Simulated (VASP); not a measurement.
# Gap, carriers and strain in NiS2, part 6 of 9

Aim: the gap of NiS2, the masses at its band edges and their response to strain. The start is a computed cell from the Materials Project.

VASP 6.6.1, plane waves and PAW; the level of theory is named at each step.

Still holding for the runs below: This run has no spin polarisation, although Ni can carry a moment.

So far. Step 10 (Bands of the strained cell, strain hydrostatic 0.5 %): The run ends at a pressure of -1.15 GPa, with forces up to 4.9e-4 eV/Å. Step 12 (Bands of the strained cell, strain along x -0.5 %): On this path the gap is indirect, 0.24 eV, with the valence top between X and Γ and the conduction bottom between X and Γ. The least direct gap is 0.50 eV.

## Step 14: Bands of the strained cell, strain along x 0.5 %

Level of this step: PBEsol, no spin polarisation; plane waves and PAW (Ni, S) (VASP).

INCAR

```
SYSTEM = NiS2
PREC = Accurate
ENCUT = 400
EDIFF = 1E-06
NELM = 100
ISMEAR = 0
SIGMA = 0.02
LREAL = .FALSE.
ALGO = Normal
GGA = PS
NBANDS = 24
LORBIT = 11
LWAVE = .FALSE.
LCHARG = .FALSE.
KPAR = 4
ISIF = 2
```

POSCAR

```
NiS2
1.0
    1.6650194780      0.9565168600      6.1458200000
   -1.6650194780      0.9565168600      6.1458200000
    0.0000000000     -1.9130337190      6.1458200000
Ni S
1 2
Direct
    0.0000000000      0.0000000000      0.0000000000
    0.6040797561      0.6040797561      0.6054983337
    0.3959202439      0.3959202439      0.3945016663
```

KPOINTS

```
Automatic mesh
0
Gamma
10 10 10
0 0 0
```

KPOINTS_OPT

```
Line mode
16
Line-mode
Reciprocal
  0.00000000   0.00000000   0.00000000 GAMMA
 -0.50000000  -0.50000000   0.00000000 Y

 -0.50000000  -0.50000000   0.00000000 Y
 -0.34140762  -0.34140762   0.18281525 F

 -0.34140762  -0.34140762   0.18281525 F
  0.00000000   0.00000000   0.50000000 L

  0.00000000   0.00000000   0.50000000 L
 -0.18214172   0.18214172   0.50000000 I

  0.18214172   0.81785828   0.50000000 I1
  0.50000000   0.50000000   0.50000000 Z

  0.50000000   0.50000000   0.50000000 Z
  0.34140762   0.34140762   0.81718475 F1

 -0.50000000  -0.50000000   0.00000000 Y
 -0.65767602  -0.34232398   0.00000000 X1

 -0.34232398   0.34232398   0.00000000 X
  0.00000000   0.00000000   0.00000000 GAMMA

  0.00000000   0.00000000   0.00000000 GAMMA
 -0.50000000   0.00000000   0.00000000 N

  0.00000000   0.50000000   0.50000000 M
  0.00000000   0.00000000   0.00000000 GAMMA
```

PAW data sets: Ni and S (PBE family, release 64).

Launch:

```
$ mpirun -np 4 vasp_std
```

What it wrote:

```text
[... set-up lines as in an earlier step ...]
 entering main loop
       N       E                     dE             d eps       ncg     rms          rms(c)
DAV:   1     0.118535775918E+03    0.11854E+03   -0.79374E+03 13616   0.728E+02
DAV:   2    -0.800255712311E+01   -0.12654E+03   -0.11637E+03 15432   0.192E+02
DAV:   3    -0.187415399103E+02   -0.10739E+02   -0.10603E+02 17192   0.610E+01
DAV:   4    -0.189482141098E+02   -0.20667E+00   -0.20652E+00 16136   0.895E+00
[...]
DAV:  14    -0.157197996752E+02   -0.11730E-04   -0.92544E-05 17576   0.652E-02    0.101E-02
DAV:  15    -0.157198012206E+02   -0.15454E-05   -0.49305E-06 17336   0.131E-02    0.594E-03
DAV:  16    -0.157198015079E+02   -0.28727E-06   -0.38549E-07 13584   0.315E-03
   1 F= -.15719802E+02 E0= -.15719802E+02  d E =-.920260E-18
 Start KPOINTS_OPT (optional k-point list driver)
k-point batch [1-160\160]
       N       E                     dE             ncg
DAV:   1     0.225997913546E+05   -0.66798E+05     7736
DAV:   2     0.247149411195E+04   -0.20128E+05     8912
DAV:   3     0.789069017294E+03   -0.16824E+04     9760
DAV:   4     0.756693240794E+03   -0.32376E+02     9248
DAV:   5     0.755761538923E+03   -0.93170E+00    10504
DAV:   6     0.755719379942E+03   -0.42159E-01    10416
DAV:   7     0.755718528994E+03   -0.85095E-03    10896
DAV:   8     0.755718518536E+03   -0.10458E-04     7088
DAV:   9     0.755718517991E+03   -0.54529E-06     7264
```

Run time: 1.8 min. Hardware: 4 MPI ranks of Intel Xeon 6975P-C (Granite Rapids), shared host; peak memory 2.2 GiB; 6.9 min of CPU time.

Parts of OUTCAR (step 14):

```text
  Total       -0.4735511     -0.2893511     -0.1536618      0.0000000      0.0004106      0.0000000
  in kB      -12.9191632     -7.8939195     -4.1921189      0.0000000      0.0112021      0.0000000
  external PRESSURE =      -8.3350672 kB  Pullay stress =       0.0000000 kB

 POSITION                                       TOTAL-FORCE (eV/Angst)
 -----------------------------------------------------------------------------------
      0.00000      0.00000      0.00000        -0.000000      0.000000      0.000000
      0.00000     -0.00271     11.14641         0.000000     -0.000391      0.000356
      0.00000      0.00271      7.29105         0.000000      0.000391     -0.000356
 -----------------------------------------------------------------------------------
    total drift:                                0.000000      0.000000      0.000000

  FREE ENERGIE OF THE ION-ELECTRON SYSTEM (eV)
  ---------------------------------------------------
  free  energy   TOTEN  =       -15.7198015079 eV

  energy  without entropy=      -15.7198015079  energy(sigma->0) =      -15.71980151

[... 2 parts as in an earlier step ...]

[... 1 further part left out ...]
[key lines of the parts left out:]
E-fermi :   4.2899
```

The run ends at a pressure of -0.83 GPa, with forces up to 5.3e-4 eV/Å.

## Step 15: Strained cell, atoms relaxed

INCAR, as its differences from that of step 14:

```diff
@@ -10,3 +10,3 @@
 GGA = PS
-NBANDS = 24
+NBANDS = 17
 LORBIT = 11
@@ -15,2 +15,5 @@
 KPAR = 4
+IBRION = 2
+NSW = 30
 ISIF = 2
+EDIFFG = -0.003
```

POSCAR

```
NiS2
1.0
    1.6567357990      0.9517342757      6.1458200000
   -1.6567357990      0.9517342757      6.1458200000
    0.0000000000     -1.9034685504      6.1458200000
Ni S
1 2
Direct
    0.0000000000      0.0000000000      0.0000000000
    0.6043289796      0.6043289796      0.6043289796
    0.3956710204      0.3956710204      0.3956710204
```

KPOINTS is that of step 14.

Launch:

```
$ mpirun -np 4 vasp_std
```

What it wrote:

```text
[... set-up lines as in an earlier step ...]
 entering main loop
       N       E                     dE             d eps       ncg     rms          rms(c)
DAV:   1     0.118182531928E+03    0.11818E+03   -0.84827E+03  9628   0.103E+03
DAV:   2    -0.813717552368E+01   -0.12632E+03   -0.12050E+03 10697   0.237E+02
DAV:   3    -0.187211124425E+02   -0.10584E+02   -0.10421E+02 12319   0.766E+01
DAV:   4    -0.189393295045E+02   -0.21822E+00   -0.21784E+00 12926   0.119E+01
[...]
DAV:  14    -0.157211601925E+02   -0.38516E-05   -0.17018E-04 12802   0.152E-01    0.147E-02
DAV:  15    -0.157211622458E+02   -0.20533E-05   -0.13419E-05 12892   0.340E-02    0.684E-03
DAV:  16    -0.157211623284E+02   -0.82547E-07   -0.93422E-07  9040   0.109E-02
   1 F= -.15721162E+02 E0= -.15721162E+02  d E =-.157212E+02
[... from here on, the cycles between the ionic steps are left out ...]
   2 F= -.15721355E+02 E0= -.15721355E+02  d E =-.192886E-03
   3 F= -.15721398E+02 E0= -.15721398E+02  d E =-.236132E-03
   4 F= -.15721398E+02 E0= -.15721398E+02  d E =-.236027E-03
   5 F= -.15721402E+02 E0= -.15721402E+02  d E =-.392981E-05
   6 F= -.15721403E+02 E0= -.15721403E+02  d E =-.501044E-05
[...]
reached required accuracy - stopping structural energy minimisation
```

It took 2.1 min on 4 MPI ranks; peak memory 1.6 GiB; 8.5 min of CPU time.

From OUTCAR (step 15):

```text
  Total       -0.1179315      0.0686498     -0.1152260      0.0000000      0.0006242      0.0000000
  in kB       -3.2496792      1.8916892     -3.1751274      0.0000000      0.0172013      0.0000000
  external PRESSURE =      -1.5110391 kB  Pullay stress =       0.0000000 kB

 POSITION                                       TOTAL-FORCE (eV/Angst)
 -----------------------------------------------------------------------------------
      0.00000     -1.90347      6.14582        -0.000000      0.000000      0.000000
      0.00000     -0.00284     11.13851         0.000000      0.000127      0.000674
      0.00000      0.00284      7.29895         0.000000     -0.000127     -0.000674
 -----------------------------------------------------------------------------------
    total drift:                               -0.000000     -0.000000      0.000000

  FREE ENERGIE OF THE ION-ELECTRON SYSTEM (eV)
  ---------------------------------------------------
  free  energy   TOTEN  =       -15.7214033655 eV

  energy  without entropy=      -15.7214033655  energy(sigma->0) =      -15.72140337

[... 2 parts as in an earlier step ...]

[... 2 further parts left out ...]
[key lines of the parts left out:]
E-fermi :   4.3391
```

## Step 16: Bands of the strained cell

INCAR, as its differences from that of step 15:

```diff
@@ -10,3 +10,3 @@
 GGA = PS
-NBANDS = 17
+NBANDS = 24
 LORBIT = 11
@@ -15,5 +15,2 @@
 KPAR = 4
-IBRION = 2
-NSW = 30
 ISIF = 2
-EDIFFG = -0.003
```

POSCAR

```
NiS2
1.0
    1.6567357990      0.9517342757      6.1458200000
   -1.6567357990      0.9517342757      6.1458200000
    0.0000000000     -1.9034685504      6.1458200000
Ni S
1 2
Direct
    0.0000000000      0.0000000000      0.0000000000
    0.6036268390      0.6036268390      0.6051187270
    0.3963731610      0.3963731610      0.3948812730
```

KPOINTS is that of step 15.

KPOINTS_OPT

```
Line mode
16
Line-mode
Reciprocal
  0.00000000   0.00000000   0.00000000 GAMMA
 -0.50000000  -0.50000000   0.00000000 Y

 -0.50000000  -0.50000000   0.00000000 Y
 -0.34132708  -0.34132708   0.18265416 F

 -0.34132708  -0.34132708   0.18265416 F
  0.00000000   0.00000000   0.50000000 L

  0.00000000   0.00000000   0.50000000 L
 -0.18197562   0.18197562   0.50000000 I

  0.18197562   0.81802438   0.50000000 I1
  0.50000000   0.50000000   0.50000000 Z

  0.50000000   0.50000000   0.50000000 Z
  0.34132708   0.34132708   0.81734584 F1

 -0.50000000  -0.50000000   0.00000000 Y
 -0.65775275  -0.34224725   0.00000000 X1

 -0.34224725   0.34224725   0.00000000 X
  0.00000000   0.00000000   0.00000000 GAMMA

  0.00000000   0.00000000   0.00000000 GAMMA
 -0.50000000   0.00000000   0.00000000 N

  0.00000000   0.50000000   0.50000000 M
  0.00000000   0.00000000   0.00000000 GAMMA
```

Launch:

```
$ mpirun -np 4 vasp_std
```

What it wrote:

```text
[... set-up lines as in an earlier step ...]
 entering main loop
       N       E                     dE             d eps       ncg     rms          rms(c)
DAV:   1     0.118980033172E+03    0.11898E+03   -0.79331E+03 13616   0.728E+02
DAV:   2    -0.794783059613E+01   -0.12693E+03   -0.11646E+03 15472   0.192E+02
DAV:   3    -0.187369848957E+02   -0.10789E+02   -0.10648E+02 17208   0.611E+01
DAV:   4    -0.189440949019E+02   -0.20711E+00   -0.20696E+00 16144   0.898E+00
[...]
DAV:  14    -0.157214016084E+02   -0.11688E-04   -0.84291E-05 16520   0.563E-02    0.115E-02
DAV:  15    -0.157214030642E+02   -0.14558E-05   -0.37298E-06 17352   0.111E-02    0.574E-03
DAV:  16    -0.157214033282E+02   -0.26397E-06   -0.30931E-07 13512   0.343E-03
   1 F= -.15721403E+02 E0= -.15721403E+02  d E =-.859657E-20
 Start KPOINTS_OPT (optional k-point list driver)
k-point batch [1-160\160]
       N       E                     dE             ncg
DAV:   1     0.228811433744E+05   -0.65431E+05     7696
DAV:   2     0.270876351734E+04   -0.20172E+05     8896
DAV:   3     0.105367446869E+04   -0.16551E+04     9808
DAV:   4     0.102259040912E+04   -0.31084E+02     9112
DAV:   5     0.102168420829E+04   -0.90620E+00    10440
DAV:   6     0.102164229560E+04   -0.41913E-01    10504
DAV:   7     0.102164150353E+04   -0.79207E-03    10872
DAV:   8     0.102164149602E+04   -0.75111E-05     6928
DAV:   9     0.102164149563E+04   -0.38892E-06     7160
```

Elapsed: 1.8 min, on 4 MPI ranks; peak memory 2.2 GiB; 6.9 min of CPU time.

OUTCAR, selected parts (step 16):

```text
  Total       -0.1371145      0.0472844     -0.1373953      0.0000000     -0.0006712      0.0000000
  in kB       -3.7782783      1.3029522     -3.7860165      0.0000000     -0.0184952      0.0000000
  external PRESSURE =      -2.0871142 kB  Pullay stress =       0.0000000 kB

 POSITION                                       TOTAL-FORCE (eV/Angst)
 -----------------------------------------------------------------------------------
      0.00000      0.00000      0.00000         0.000000     -0.000000     -0.000000
      0.00000     -0.00284     11.13851         0.000000      0.000045      0.000648
      0.00000      0.00284      7.29895         0.000000     -0.000045     -0.000648
 -----------------------------------------------------------------------------------
    total drift:                               -0.000000      0.000000      0.000000

  FREE ENERGIE OF THE ION-ELECTRON SYSTEM (eV)
  ---------------------------------------------------
  free  energy   TOTEN  =       -15.7214033282 eV

  energy  without entropy=      -15.7214033282  energy(sigma->0) =      -15.72140333

[... 2 parts as in an earlier step ...]

[... 1 further part left out ...]
[key lines of the parts left out:]
E-fermi :   4.3621
```

The run ends at a pressure of -0.21 GPa, with forces up to 6.5e-4 eV/Å.

## Step 17: Strained cell, atoms relaxed

INCAR, as its differences from that of step 16:

```diff
@@ -10,3 +10,3 @@
 GGA = PS
-NBANDS = 24
+NBANDS = 17
 LORBIT = 11
@@ -15,2 +15,5 @@
 KPAR = 4
+IBRION = 2
+NSW = 30
 ISIF = 2
+EDIFFG = -0.003
```

POSCAR

```
NiS2
1.0
    1.6567357990      0.9612994443      6.1458200000
   -1.6567357990      0.9612994443      6.1458200000
    0.0000000000     -1.9225988876      6.1458200000
Ni S
1 2
Direct
    0.0000000000      0.0000000000      0.0000000000
    0.6043289796      0.6043289796      0.6043289796
    0.3956710204      0.3956710204      0.3956710204
```

KPOINTS is that of step 16.

Launch:

```
$ mpirun -np 4 vasp_std
```

What it wrote:

```text
[... set-up lines as in an earlier step ...]
 entering main loop
       N       E                     dE             d eps       ncg     rms          rms(c)
DAV:   1     0.118788106376E+03    0.11879E+03   -0.84877E+03  9612   0.103E+03
DAV:   2    -0.787025744416E+01   -0.12666E+03   -0.12083E+03 10676   0.237E+02
DAV:   3    -0.187273031373E+02   -0.10857E+02   -0.10688E+02 12464   0.773E+01
DAV:   4    -0.189520711866E+02   -0.22477E+00   -0.22441E+00 12688   0.120E+01
[...]
DAV:  14    -0.157195231862E+02   -0.11921E-04   -0.17290E-04 12875   0.129E-01    0.214E-02
DAV:  15    -0.157195232983E+02   -0.11215E-06   -0.10142E-05 12953   0.371E-02    0.124E-02
DAV:  16    -0.157195227284E+02    0.56991E-06   -0.32849E-06  9707   0.360E-02
   1 F= -.15719523E+02 E0= -.15719523E+02  d E =-.157195E+02
[... from here on, the cycles between the ionic steps are left out ...]
   2 F= -.15719741E+02 E0= -.15719741E+02  d E =-.217941E-03
   3 F= -.15719796E+02 E0= -.15719796E+02  d E =-.273605E-03
   4 F= -.15719796E+02 E0= -.15719796E+02  d E =-.273612E-03
   5 F= -.15719800E+02 E0= -.15719800E+02  d E =-.391418E-05
   6 F= -.15719801E+02 E0= -.15719801E+02  d E =-.505474E-05
[...]
reached required accuracy - stopping structural energy minimisation
```

Elapsed: 2.1 min, on 4 MPI ranks; peak memory 1.6 GiB.

Parts of OUTCAR (step 17):

```text
  Total       -0.2808205     -0.4673529     -0.1462730      0.0000000     -0.0020688      0.0000000
  in kB       -7.6611917    -12.7500676     -3.9905410      0.0000000     -0.0564404      0.0000000
  external PRESSURE =      -8.1339334 kB  Pullay stress =       0.0000000 kB

 POSITION                                       TOTAL-FORCE (eV/Angst)
 -----------------------------------------------------------------------------------
      0.00000     -0.00000      0.00000        -0.000000      0.000000      0.000000
      0.00000      0.00269     11.14642         0.000000      0.000459      0.000301
      0.00000     -0.00269      7.29104         0.000000     -0.000459     -0.000301
 -----------------------------------------------------------------------------------
    total drift:                               -0.000000      0.000000      0.000000

  FREE ENERGIE OF THE ION-ELECTRON SYSTEM (eV)
  ---------------------------------------------------
  free  energy   TOTEN  =       -15.7198013949 eV

  energy  without entropy=      -15.7198013949  energy(sigma->0) =      -15.71980139

[... 2 parts as in an earlier step ...]

[... 2 further parts left out ...]
[key lines of the parts left out:]
E-fermi :   4.2481
```

## Step 18: Bands of the strained cell

INCAR, as its differences from that of step 17:

```diff
@@ -10,3 +10,3 @@
 GGA = PS
-NBANDS = 17
+NBANDS = 24
 LORBIT = 11
@@ -15,5 +15,2 @@
 KPAR = 4
-IBRION = 2
-NSW = 30
 ISIF = 2
-EDIFFG = -0.003
```

POSCAR

```
NiS2
1.0
    1.6567357990      0.9612994443      6.1458200000
   -1.6567357990      0.9612994443      6.1458200000
    0.0000000000     -1.9225988876      6.1458200000
Ni S
1 2
Direct
    0.0000000000      0.0000000000      0.0000000000
    0.6050199640      0.6050199640      0.6036188947
    0.3949800360      0.3949800360      0.3963811053
```

KPOINTS is that of step 17.

KPOINTS_OPT

```
Line mode
16
Line-mode
Reciprocal
  0.00000000   0.00000000   0.00000000 GAMMA
 -0.50000000  -0.50000000   0.00000000 Y

 -0.50000000  -0.50000000   0.00000000 Y
 -0.34148857  -0.34148857   0.18297714 F

 -0.34148857  -0.34148857   0.18297714 F
  0.00000000   0.00000000   0.50000000 L

  0.00000000   0.00000000   0.50000000 L
 -0.18364237   0.18364237   0.50000000 I

  0.18364237   0.81635763   0.50000000 I1
  0.50000000   0.50000000   0.50000000 Z

  0.50000000   0.50000000   0.50000000 Z
  0.34148857   0.34148857   0.81702286 F1

 -0.50000000  -0.50000000   0.00000000 Y
 -0.65941950  -0.34058050   0.00000000 X1

 -0.34058050   0.34058050   0.00000000 X
  0.00000000   0.00000000   0.00000000 GAMMA

  0.00000000   0.00000000   0.00000000 GAMMA
 -0.50000000   0.00000000   0.00000000 N

  0.00000000   0.50000000   0.50000000 M
  0.00000000   0.00000000   0.00000000 GAMMA
```

Launch:

```
$ mpirun -np 4 vasp_std
```

What it wrote:

```text
[... set-up lines as in an earlier step ...]
 entering main loop
       N       E                     dE             d eps       ncg     rms          rms(c)
DAV:   1     0.119101343945E+03    0.11910E+03   -0.79268E+03 13600   0.730E+02
DAV:   2    -0.787200969335E+01   -0.12697E+03   -0.11666E+03 15632   0.192E+02
DAV:   3    -0.187405971339E+02   -0.10869E+02   -0.10733E+02 17224   0.613E+01
DAV:   4    -0.189481524131E+02   -0.20756E+00   -0.20741E+00 16000   0.898E+00
[...]
DAV:  14    -0.157197994638E+02   -0.11677E-04   -0.92677E-05 17536   0.660E-02    0.102E-02
DAV:  15    -0.157198010399E+02   -0.15761E-05   -0.51379E-06 17448   0.134E-02    0.591E-03
DAV:  16    -0.157198013265E+02   -0.28659E-06   -0.39477E-07 13576   0.334E-03
   1 F= -.15719801E+02 E0= -.15719801E+02  d E =-.311677E-11
 Start KPOINTS_OPT (optional k-point list driver)
k-point batch [1-160\160]
       N       E                     dE             ncg
DAV:   1     0.230068714227E+05   -0.67455E+05     7720
DAV:   2     0.280190396715E+04   -0.20205E+05     8744
DAV:   3     0.109499960708E+04   -0.17069E+04     9808
DAV:   4     0.106162805312E+04   -0.33372E+02     9192
DAV:   5     0.106067240959E+04   -0.95564E+00    10456
DAV:   6     0.106062907070E+04   -0.43339E-01    10464
DAV:   7     0.106062824685E+04   -0.82385E-03    10888
DAV:   8     0.106062823578E+04   -0.11074E-04     6944
DAV:   9     0.106062823528E+04   -0.49847E-06     7288
```

Elapsed: 1.8 min, on 4 MPI ranks; peak memory 2.2 GiB; 7.1 min of CPU time.

From OUTCAR (step 18):

```text
  Total       -0.2903717     -0.4748764     -0.1548351      0.0000000     -0.0007998      0.0000000
  in kB       -7.9217617    -12.9553210     -4.2241283      0.0000000     -0.0218205      0.0000000
  external PRESSURE =      -8.3670703 kB  Pullay stress =       0.0000000 kB

 POSITION                                       TOTAL-FORCE (eV/Angst)
 -----------------------------------------------------------------------------------
      0.00000      0.00000      0.00000         0.000000      0.000000     -0.000000
      0.00000      0.00269     11.14642         0.000000      0.000551      0.000275
      0.00000     -0.00269      7.29104         0.000000     -0.000551     -0.000275
 -----------------------------------------------------------------------------------
    total drift:                               -0.000000      0.000000      0.000000

  FREE ENERGIE OF THE ION-ELECTRON SYSTEM (eV)
  ---------------------------------------------------
  free  energy   TOTEN  =       -15.7198013265 eV

  energy  without entropy=      -15.7198013265  energy(sigma->0) =      -15.71980133

[... 2 parts as in an earlier step ...]

[... 1 further part left out ...]
[key lines of the parts left out:]
E-fermi :   4.2499
```

The run ends at a pressure of -0.84 GPa, with forces up to 6.2e-4 eV/Å.

(Continued in part 7 of 9.)

[Lines on the potential files, build, host, timing and source positions are cut from VASP's logs without a mark.]

[Logs are printed without paths, hosts, clocks, repeated set-up lines and the standing remarks that a program may print on its own settings, such as how far it seeks lower states.]

[Hosts, paths, dates, database ids (printed as entryN), source tags and the programs' standing remarks are cut or masked in the printed files.]

[In band tables of VASP the shares of atoms and orbitals are scaled to a sum of 1 inside the atoms' spheres.]
